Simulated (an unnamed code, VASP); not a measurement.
# CuF2 (CuF2 monolayer) in two plane-wave programs, part 2 of 3

Wanted: the spread between two codes on one cell, functional and k mesh. The cell is taken from a series of runs on this material, whose earlier steps may have relaxed, scaled, displaced or heated it; both programs get it as it stands.

VASP 6.6.1 and the unnamed code.

So far: Starting point; the unnamed code: single point, LDA, DFT+U, pair 1.

### Step 3. VASP: single point, LDA, DFT+U, pair 1

Level of this step: LDA, DFT+U (Cu d 9 eV), spin-polarised from a ferrimagnetic start; plane waves and PAW (Cu, F) (VASP).

The same cell, functional (in two slightly different forms), mesh and smearing now go to VASP, with its own data sets.

Lines of VASP's logs that name or quote its potential files are left out.

INCAR reads:

```
SYSTEM = CuF2
PREC = Accurate
ENCUT = 520
EDIFF = 1E-06
NELM = 200
ISMEAR = -1
SIGMA = 0.05
LREAL = .FALSE.
ALGO = Normal
GGA = PW92
NBANDS = 52
ISPIN = 2
MAGMOM = 0.8 0.8 -0.78 0.07 0.07 -0.07 0.07 0 0
LDAU = .TRUE.
LDAUTYPE = 2
LDAUL = 2 -1
LDAUU = 9 0
LDAUJ = 0 0
LDAUPRINT = 1
LASPH = .TRUE.
LMAXMIX = 4
LORBIT = 11
LWAVE = .FALSE.
LCHARG = .FALSE.
ISIF = 2
GGA_COMPAT = .FALSE.
KPAR = 2
```

POSCAR reads:

```
CuF2
1.0
    3.7327980000      0.0000000000      0.0000000000
    0.0000000000     11.1983940000      0.0000000000
    0.0000000000      0.0000000000     15.0000000000
Cu F
3 6
Direct
    0.0000000000      0.0000000000      0.5000000000
    0.0000000000      0.3333333333      0.5000000000
    0.0000000000      0.6666666667      0.5000000000
    0.5000000000      0.0000000000      0.5000000000
    0.5000000000      0.3333333333      0.5000000000
    0.5000000000      0.6666666667      0.5000000000
    0.0000000000      0.1666666667      0.5000000000
    0.0000000000      0.5000000000      0.5000000000
    0.0000000000      0.8333333333      0.5000000000
```

KPOINTS reads:

```
Automatic mesh
0
Gamma
9 3 1
0 0 0
```

Potentials, in the order of the species: Cu and F (LDA family, release 64).

The run is started by

```sh
> mpirun -np 2 vasp_std
```

Numbers of over 12 decimals in the logs are rounded to 6 here.

Output:

```text
[banner, memory and clock lines left out]
running    2 mpi-ranks, on    1 nodes
 distrk:  each k-point on    1 cores,    2 groups
 distr:  one band on    1 cores,    1 groups

 POSCAR found type information on POSCAR CuF
 POSCAR found :  2 types and       9 ions
|                                                                             |
|               ----> ADVICE to this user running VASP <----                  |
|                                                                             |
|     You enforced a specific xc type in the INCAR file but a different       |
|     [... a line on the potential file left out ...]
|     I HOPE YOU KNOW WHAT YOU ARE DOING!                                     |
|                                                                             |

 LDA part: xc-table for (Slater(with rela. corr.)+PW92), standard interpolation
 POSCAR, INCAR and KPOINTS ok, starting setup
 FFT: planning ... GRIDC
 FFT: planning ... GRID_SOFT
 FFT: planning ... GRID
 WAVECAR not read
 entering main loop
       N       E                     dE             d eps       ncg     rms          rms(c)
DAV:   1     0.835326540744E+03    0.83533E+03   -0.28686E+04  2080   0.118E+03
DAV:   2     0.141185900608E+03   -0.69414E+03   -0.63773E+03  2636   0.310E+02
DAV:   3    -0.269633717589E+02   -0.16815E+03   -0.16513E+03  2708   0.183E+02
DAV:   4    -0.360690170573E+02   -0.91056E+01   -0.90860E+01  2752   0.591E+01
DAV:   5    -0.362423438745E+02   -0.17333E+00   -0.17327E+00  2840   0.777E+00    0.162E+01
DAV:   6    -0.331049801733E+02    0.31374E+01   -0.38256E+01  3512   0.118E+02    0.580E+00
DAV:   7    -0.341068955744E+02   -0.10019E+01   -0.96313E+00  3192   0.283E+01    0.456E+00
DAV:   8    -0.341335393166E+02   -0.26644E-01   -0.10069E+00  3088   0.157E+01    0.266E+00
DAV:   9    -0.342133730446E+02   -0.79834E-01   -0.36160E-01  3180   0.134E+01    0.130E+00
DAV:  10    -0.342089024547E+02    0.44706E-02   -0.15710E-01  3224   0.666E+00    0.399E-01
DAV:  11    -0.342140651978E+02   -0.51627E-02   -0.44123E-02  2668   0.166E+00    0.210E-01
DAV:  12    -0.342171830817E+02   -0.31179E-02   -0.21327E-03  2856   0.944E-01    0.145E-01
DAV:  13    -0.342189700810E+02   -0.17870E-02   -0.16358E-03  2776   0.520E-01    0.509E-02
DAV:  14    -0.342201782190E+02   -0.12081E-02   -0.72706E-04  2864   0.327E-01    0.640E-02
[...]
DAV:  20    -0.342231374218E+02   -0.35168E-03   -0.22299E-05  2500   0.306E-02    0.471E-03
DAV:  21    -0.342232138800E+02   -0.76458E-04   -0.29530E-06  1976   0.129E-02    0.235E-03
DAV:  22    -0.342233015094E+02   -0.87629E-04   -0.44212E-06  1868   0.105E-02    0.305E-03
DAV:  23    -0.342233152072E+02   -0.13698E-04   -0.46747E-07  1712   0.595E-03    0.129E-03
DAV:  24    -0.342233260541E+02   -0.10847E-04   -0.76899E-07  1576   0.535E-03    0.886E-04
DAV:  25    -0.342233287340E+02   -0.26799E-05   -0.14693E-07  1696   0.364E-03    0.435E-04
DAV:  26    -0.342233306693E+02   -0.19352E-05   -0.91796E-08  1496   0.295E-03    0.305E-04
DAV:  27    -0.342233315924E+02   -0.92309E-06   -0.54769E-08  1508   0.203E-03
   1 F= -.34223332E+02 E0= -.34223332E+02  d E =-.419736E-10  mag=     1.0000
```

From OUTCAR (step 3):

```text
ion  position               nearest neighbor table
   1  0.000  0.000  0.500-   4 1.87   4 1.87   9 1.87   7 1.87
   2  0.000  0.333  0.500-   7 1.87   5 1.87   5 1.87   8 1.87
   3  0.000  0.667  0.500-   9 1.87   6 1.87   6 1.87   8 1.87
   4  0.500  0.000  0.500-   1 1.87   1 1.87
   5  0.500  0.333  0.500-   2 1.87   2 1.87
   6  0.500  0.667  0.500-   3 1.87   3 1.87
   7  0.000  0.167  0.500-   2 1.87   1 1.87
   8  0.000  0.500  0.500-   2 1.87   3 1.87
   9  0.000  0.833  0.500-   3 1.87   1 1.87

  LATTYP: Found a simple orthorhombic cell.
 ALAT       =     3.7327980000
 B/A-ratio  =     3.0000000000
 C/A-ratio  =     4.0184333575

 Subroutine GETGRP returns: Found  8 space group operations
 (whereof  8 operations were pure point group operations)

The static configuration has the point symmetry D_2h.

 Found     10 irreducible k-points:

   k-points           NKPTS =     10   k-points in BZ     NKDIM =     10   number of bands    NBANDS=     52

   dimension x,y,z NGX =    28 NGY =   84 NGZ =  112
   dimension x,y,z NGXF=    56 NGYF=  168 NGZF=  224

   ENCUT  =  520.0 eV  38.22 Ry    6.18 a.u.   6.94 20.82 27.89*2*pi/ulx,y,z

   NELECT =      75.0000    total number of electrons

 k-points in reciprocal lattice and weights: Automatic mesh
   0.00000000  0.00000000  0.00000000       0.037
   0.11111111  0.00000000  0.00000000       0.074
   0.22222222  0.00000000  0.00000000       0.074
   0.33333333  0.00000000  0.00000000       0.074
   0.44444444  0.00000000  0.00000000       0.074
   0.00000000  0.33333333  0.00000000       0.074
   0.11111111  0.33333333  0.00000000       0.148
   0.22222222  0.33333333  0.00000000       0.148
   0.33333333  0.33333333  0.00000000       0.148
   0.44444444  0.33333333  0.00000000       0.148

atom =   1  type =  1  l = 2

 onsite density matrix

spin component  1

  0.9945  0.0000  0.0000  0.0000  0.0000
  0.0000  0.9863  0.0000  0.0000  0.0000
  0.0000  0.0000  0.9800  0.0000 -0.0002
  0.0000  0.0000  0.0000  0.9862  0.0000
  0.0000  0.0000 -0.0002  0.0000  1.0500

spin component  2

  0.9940  0.0000  0.0000  0.0000  0.0000
  0.0000  0.9855  0.0000  0.0000  0.0000
  0.0000  0.0000  0.9770  0.0000 -0.0030
  0.0000  0.0000  0.0000  0.9855  0.0000
  0.0000  0.0000 -0.0030  0.0000  0.1927

 occupancies and eigenvectors

  o =  0.1927  v =  0.0000  0.0000  0.0000  0.0000  0.0000  0.0000  0.0000 -0.0038  0.0000 -1.0000      0.0000  0.0000  0.0000  0.0000  0.0000  0.0000  0.0000  0.0000  0.0000  0.0000
  o =  0.9770  v =  0.0000  0.0000  0.0000  0.0000  0.0000  0.0000  0.0000  1.0000  0.0000 -0.0038      0.0000  0.0000  0.0000  0.0000  0.0000  0.0000  0.0000  0.0000  0.0000  0.0000
  o =  0.9800  v =  0.0000  0.0000 -1.0000  0.0000 -0.0027  0.0000  0.0000  0.0000  0.0000  0.0000      0.0000  0.0000  0.0000  0.0000  0.0000  0.0000  0.0000  0.0000  0.0000  0.0000
  o =  0.9855  v =  0.0000  0.0000  0.0000  0.0000  0.0000  0.0000  1.0000  0.0000  0.0000  0.0000      0.0000  0.0000  0.0000  0.0000  0.0000  0.0000  0.0000  0.0000  0.0000  0.0000
  o =  0.9855  v =  0.0000  0.0000  0.0000  0.0000  0.0000  0.0000  0.0000 -0.0000  1.0000  0.0000      0.0000  0.0000  0.0000  0.0000  0.0000  0.0000  0.0000  0.0000  0.0000  0.0000
  o =  0.9862  v =  0.0000  0.0000  0.0000  1.0000  0.0000  0.0000  0.0000  0.0000  0.0000  0.0000      0.0000  0.0000  0.0000  0.0000  0.0000  0.0000  0.0000  0.0000  0.0000  0.0000
  o =  0.9863  v =  0.0000  1.0000  0.0000  0.0000  0.0000  0.0000  0.0000  0.0000  0.0000  0.0000      0.0000  0.0000  0.0000  0.0000  0.0000  0.0000  0.0000  0.0000  0.0000  0.0000
  o =  0.9940  v =  0.0000  0.0000  0.0000  0.0000  0.0000  1.0000  0.0000  0.0000  0.0000  0.0000      0.0000  0.0000  0.0000  0.0000  0.0000  0.0000  0.0000  0.0000  0.0000  0.0000
  o =  0.9945  v =  1.0000  0.0000  0.0000  0.0000  0.0000  0.0000  0.0000  0.0000  0.0000  0.0000      0.0000  0.0000  0.0000  0.0000  0.0000  0.0000  0.0000  0.0000  0.0000  0.0000
  o =  1.0500  v =  0.0000  0.0000 -0.0027  0.0000  1.0000  0.0000  0.0000  0.0000  0.0000  0.0000      0.0000  0.0000  0.0000  0.0000  0.0000  0.0000  0.0000  0.0000  0.0000  0.0000

atom =   2  type =  1  l = 2

 onsite density matrix

spin component  1

spin component  2

 occupancies and eigenvectors

  o =  0.1927  v =  0.0000  0.0000  0.0000  0.0000  0.0000  0.0000  0.0000 -0.0038  0.0000 -1.0000      0.0000  0.0000  0.0000  0.0000  0.0000  0.0000  0.0000  0.0000  0.0000  0.0000
[...]
o =  0.9854  v =  0.0000  0.0000 -0.0000  1.0000  0.0000  0.0000  0.0000  0.0000  0.0000  0.0000      0.0000  0.0000  0.0000  0.0000  0.0000  0.0000  0.0000  0.0000  0.0000  0.0000
  o =  0.9862  v =  0.0000  0.0000  0.0000  0.0000  0.0000  0.0000  0.0000 -0.0000 -1.0000  0.0000      0.0000  0.0000  0.0000  0.0000  0.0000  0.0000  0.0000  0.0000  0.0000  0.0000
  o =  0.9862  v =  0.0000  0.0000  0.0000  0.0000  0.0000  0.0000  1.0000  0.0000  0.0000  0.0000      0.0000  0.0000  0.0000  0.0000  0.0000  0.0000  0.0000  0.0000  0.0000  0.0000
  o =  0.9939  v =  1.0000  0.0000  0.0000  0.0000  0.0000  0.0000  0.0000  0.0000  0.0000  0.0000      0.0000  0.0000  0.0000  0.0000  0.0000  0.0000  0.0000  0.0000  0.0000  0.0000
  o =  0.9945  v =  0.0000  0.0000  0.0000  0.0000  0.0000  1.0000  0.0000  0.0000  0.0000  0.0000      0.0000  0.0000  0.0000  0.0000  0.0000  0.0000  0.0000  0.0000  0.0000  0.0000
  o =  1.0478  v =  0.0000  0.0000  0.0000  0.0000  0.0000  0.0000  0.0000  0.0058 -0.0000 -1.0000      0.0000  0.0000  0.0000  0.0000  0.0000  0.0000  0.0000  0.0000  0.0000  0.0000

 average (electrostatic) potential at core
       1 -76.9346       2 -76.9346       3 -76.9186       4 -82.9540       5 -82.9540
       6 -82.9788       7 -82.9264       8 -82.9920       9 -82.9920

 E-fermi :  -5.5269

 spin component 1
 k-point     1 :       0.0000    0.0000    0.0000
  band No.  band energies     occupation
    ...
     34      -7.5700      1.00000
     35      -7.4082      1.00000
     36      -7.4048      1.00000
     37      -7.3884      1.00000
     38      -7.3650      1.00000
     39      -3.4231      0.00000
     40      -1.4508      0.00000
     41       0.1604      0.00000
     42       0.2646      0.00000
     43       0.6227      0.00000
    ...

 k-point     2 :       0.1111    0.0000    0.0000
  band No.  band energies     occupation
    ...
     34      -7.5664      1.00000
     35      -7.4878      1.00000
     36      -7.3995      1.00000
     37      -7.3059      1.00000
     38      -7.2413      1.00000
     39      -3.2275      0.00000
     40      -1.2316      0.00000
     41       0.3046      0.00000
     42       0.3903      0.00000
     43       0.7208      0.00000
    ...

 k-point     3 :       0.2222    0.0000    0.0000
  band No.  band energies     occupation
    ...
     34      -7.5680      1.00000
     35      -7.5582      1.00000
     36      -7.3861      1.00000
     37      -7.1278      1.00000
     38      -6.9948      1.00000
     39      -2.8023      0.00000
     40      -0.6257      0.00000
     41       0.7305      0.00000
     42       0.7805      0.00000
     43       1.0061      0.00000
    ...

 k-point     4 :       0.3333    0.0000    0.0000
  band No.  band energies     occupation
    ...
     34      -7.5093      1.00000
     35      -7.3711      1.00000
     36      -7.3066      1.00000
     37      -6.9537      1.00000
     38      -6.7899      1.00000
     39      -2.4146      0.00000
     40       0.2217      0.00000
     41       1.3986      0.00000
     42       1.4340      0.00000
     43       1.4420      0.00000
    ...

 k-point     5 :       0.4444    0.0000    0.0000
  band No.  band energies     occupation
    ...
     34      -7.4421      1.00000
     35      -7.3605      1.00000
     36      -6.9181      1.00000
     37      -6.8493      1.00000
     38      -6.7446      1.00000
     39      -2.2054      0.00000
     40       1.0570      0.00000
     41       1.8904      0.00000
     42       2.1340      0.00000
     43       2.1535      0.00000
    ...

 k-point     6 :       0.0000    0.3333    0.0000
  band No.  band energies     occupation
    ...
     34      -7.5526      1.00000
     35      -7.4803      1.00000
     36      -7.4043      1.00000
     37      -7.3947      1.00000
     38      -7.3626      1.00000
     39      -3.4164      0.00000
     40      -1.2330      0.00000
     41      -0.6302      0.00000
     42       0.7208      0.00000
     43       1.0062      0.00000
    ...

  Total       -8.8160359     -8.7619876     -0.2481392      0.0000000      0.0000000      0.0000000
  in kB      -22.5269524    -22.3888469     -0.6340515      0.0000000      0.0000000      0.0000000
  external PRESSURE =     -15.1832836 kB  Pullay stress =       0.0000000 kB

  energy-cutoff  :      520.00
  volume of cell :      627.02
      direct lattice vectors                 reciprocal lattice vectors
     3.732798000  0.000000000  0.000000000     0.267895557  0.000000000  0.000000000
     0.000000000 11.198394000  0.000000000     0.000000000  0.089298519  0.000000000
     0.000000000  0.000000000 15.000000000     0.000000000  0.000000000  0.066666667

 POSITION                                       TOTAL-FORCE (eV/Angst)
 -----------------------------------------------------------------------------------
      0.00000      0.00000      7.50000         0.000000     -0.030107      0.000000
      0.00000      3.73280      7.50000         0.000000      0.030107      0.000000
      0.00000      7.46560      7.50000         0.000000     -0.000000      0.000000
      1.86640      0.00000      7.50000         0.000000     -0.015834      0.000000
      1.86640      3.73280      7.50000         0.000000      0.015834      0.000000
      1.86640      7.46560      7.50000         0.000000     -0.000000      0.000000
      0.00000      1.86640      7.50000         0.000000     -0.000000      0.000000
      0.00000      5.59920      7.50000         0.000000     -0.009457      0.000000
      0.00000      9.33199      7.50000         0.000000      0.009457      0.000000
 -----------------------------------------------------------------------------------
    total drift:                               -0.000000     -0.000002      0.000000

  FREE ENERGIE OF THE ION-ELECTRON SYSTEM (eV)
  ---------------------------------------------------
  free  energy   TOTEN  =       -34.2233315924 eV

  energy  without entropy=      -34.2233315923  energy(sigma->0) =      -34.22333159

 total charge
# of ion       s       p       d       tot
------------------------------------------
    1        0.323   0.371   9.110   9.803
    2        0.323   0.371   9.110   9.803
    3        0.323   0.370   9.114   9.806
    4        1.719   4.358   0.000   6.076
    5        1.719   4.358   0.000   6.076
    6        1.719   4.357   0.000   6.076
    7        1.719   4.358   0.000   6.077
    8        1.720   4.355   0.000   6.074
    9        1.720   4.355   0.000   6.074
--------------------------------------------------
tot         11.284  27.250  27.333  65.867

 magnetization (x)
# of ion       s       p       d       tot
------------------------------------------
    1        0.004   0.005   0.861   0.871
    2        0.004   0.005   0.861   0.871
    3       -0.000  -0.002  -0.853  -0.855
    4        0.004   0.053   0.000   0.057
    5        0.004   0.053   0.000   0.057
    6       -0.004  -0.051   0.000  -0.055
    7        0.004   0.054   0.000   0.058
    8        0.000   0.001   0.000   0.001
    9        0.000   0.001   0.000   0.001
--------------------------------------------------
tot          0.017   0.118   0.870   1.005

[... 6 further parts left out ...]
```

The magnetic state follows from one typed start and may not be the lowest.

### Step 4. Comparison

Known differences besides the potentials themselves: VASP starts from the moments at which the unnamed code ended; U acts on the PAW sphere in VASP and on atomic orbitals in the unnamed code, so only states and trends compare; the data sets hold 99 valence electrons in the unnamed code (on its default PAW (the set named soft_2) files) and 75 in VASP; the cutoff is 420 eV in the unnamed code and 520 eV in VASP; VASP's log shows a relativistic correction to its local exchange, the unnamed code's none; site moments are counted in spheres of each program's own size. Total energies have different zeros and are not compared.

Both answers:

| quantity | unnamed code | VASP | difference |
| --- | --- | --- | --- |
| gap on the k mesh (eV) | 2.123 | 3.113 | -0.990 |
| total moment (μB) | 1.00 | 1.00 | 0.00 |
| moment on Cu1 (μB) | 0.80 | 0.87 | -0.08 |
| moment on Cu2 (μB) | 0.80 | 0.87 | -0.08 |
| moment on Cu3 (μB) | -0.78 | -0.85 | +0.07 |
| moment on F7 (μB) | 0.07 | 0.06 | +0.02 |
| moment on F4 (μB) | 0.07 | 0.06 | +0.01 |
| moment on F5 (μB) | 0.07 | 0.06 | +0.01 |
| moment on F6 (μB) | -0.07 | -0.06 | -0.01 |

A gap on the mesh is an upper bound, since the band edges may lie between its points. Where the cell holds vacuum, a pressure given here is an average over it and none of the material.

### Step 5. Other set-ups

Further runs change the set-up of one program: the unnamed code's method, potentials or start, or VASP's data sets, cutoff or form of LDA. The table gives the unnamed code less VASP for each quantity, since a change that brings one quantity closer may part another.

| run | gap on the k mesh (eV) | total moment (μB) |
| --- | --- | --- |
| as above | -0.99 | 0 |
| VASP with the data sets Cu_sv_GW and F and a cutoff of 610 eV | -1.5 | 0 |

### Step 6. The unnamed code: single point, LDA, DFT+U, pair 2

With cell and atoms fixed, the geometry can't cause a difference; cores, projectors, grids and the points listed under the comparison can.

The cell is taken from a series of runs on this material, whose earlier steps may have relaxed, scaled, displaced or heated it; both programs get it as it stands.

input.yaml reads:

```yaml
crystal:
  lattice:
    - [3.732798, 0.0, 0.0]
    - [0.0, 11.198394, 0.0]
    - [0.0, 0.0, 15.0]
  atoms:
    - { symbol: Cu, position: [0.0, 0.0, 0.5], spin: 1.0 }
    - { symbol: Cu, position: [0.0, 0.333333333, 0.5], spin: 1.0 }
    - { symbol: Cu, position: [0.0, 0.666666667, 0.5], spin: 1.0 }
    - { symbol: F, position: [0.5, 0.0, 0.5] }
    - { symbol: F, position: [0.5, 0.333333333, 0.5] }
    - { symbol: F, position: [0.5, 0.666666667, 0.5] }
    - { symbol: F, position: [0.0, 0.166666667, 0.5] }
    - { symbol: F, position: [0.0, 0.5, 0.5] }
    - { symbol: F, position: [0.0, 0.833333333, 0.5] }
magnetization:
  spin_polarized: true
kpoints:
  mp_grid: { grid: [9, 3, 1] }
hamiltonian:
  xc: lda
  hubbard:
    sites:
      - { species: Cu, l: d, u_eff: 10.5 }
      - { site: 0, l: d, u_eff: 10.5, starting_ns: [{ spin: up, occupation_matrix: cu1_major }, { spin: down, occupation_matrix: cu1_minor }] }
      - { site: 1, l: d, u_eff: 10.5, starting_ns: [{ spin: up, occupation_matrix: cu1_major }, { spin: down, occupation_matrix: cu1_minor }] }
      - { site: 2, l: d, u_eff: 10.5, starting_ns: [{ spin: up, occupation_matrix: cu1_major }, { spin: down, occupation_matrix: cu1_minor }] }
    projectors: ortho-atomic
    occupation_matrices:
      cu1_major:
        matrix:
          - [0.989, 0.0, 0.0, 0.0, 0.0]
          - [0.0, 0.996, 0.0, 0.0, 0.0]
          - [0.0, 0.0, 0.996, 0.0, 0.0]
          - [0.0, 0.0, 0.0, 0.992, 0.0]
          - [0.0, 0.0, 0.0, 0.0, 0.995]
      cu1_minor:
        matrix:
          - [0.988, 0.0, 0.0, 0.0, 0.0]
          - [0.0, 0.997, 0.0, 0.0, 0.0]
          - [0.0, 0.0, 0.997, 0.0, 0.0]
          - [0.0, 0.0, 0.0, 0.186, 0.0]
          - [0.0, 0.0, 0.0, 0.0, 0.996]
scf:
  occupations: { method: fermi_dirac, width: 0.05 }
output:
  eigenvalues: true
```

The run is started by

```sh
> dft run input.yaml --threads 4 --pin off --max-ram 8192MiB --backend cpu --events-out ev --progress --plain --runs-dir out
```

Output:

```text
[...]
Crystal: 9 atoms, lattice volume = 627.020 Å³
Basis set: ecut = 420 eV, 12235 PW (Γ)
Bands: 62, of which v1, the nominal top of the filled ones, is band 50 counted from 1 (49 counted from 0)
Symmetry: 24 space group operations
[...]
k-points: 10 of 27
[...]
Starting moments: Σ|m| = 3 μB on 3 of 9 sites
[...]
k-point 1 ↑: bands = [... 46 lower, -6.9064, -6.8727, -6.7947, -6.7706, -6.7219, -0.6860, -0.0600, 1.3683, ... 8 higher]
  k-point 2 ↑: bands = [... 46 lower, -6.9440, -6.8727, -6.7947, -6.6170, -6.6170, -0.6860, 0.9520, 0.9520, ... 8 higher]
  k-point 9 ↓: bands = [... 46 lower, -6.3517, -5.9994, -2.5091, -1.9618, -1.1171, 1.9735, 2.3225, 2.4897, ... 8 higher]
Occupation matrices written to <dir>
[key lines of the parts left out:]
SCF converged after 14 iterations
Magnetization: 3.0000 μB (51.0000 up, 48.0000 down)
Free energy (F): -24419.236908 eV
Fermi energy:    -4.497142 eV
```

Run time: 17 s. Hardware: 4 threads of Arm Neoverse V2, shared host; peak memory 1.5 GiB.

[end of part 2 of 3]

[Lines on the potential files, build, host, timing and source positions are cut from VASP's logs without a mark.]

[Logs are printed without paths, hosts, clocks, repeated set-up lines and the standing remarks that a program may print on its own settings, such as how far it seeks lower states.]

[Hosts, paths, dates, database ids (printed as entryN), source tags and the programs' standing remarks are cut or masked in the printed files.]

[VASP runs that did not converge can be left out without a line of their own.]
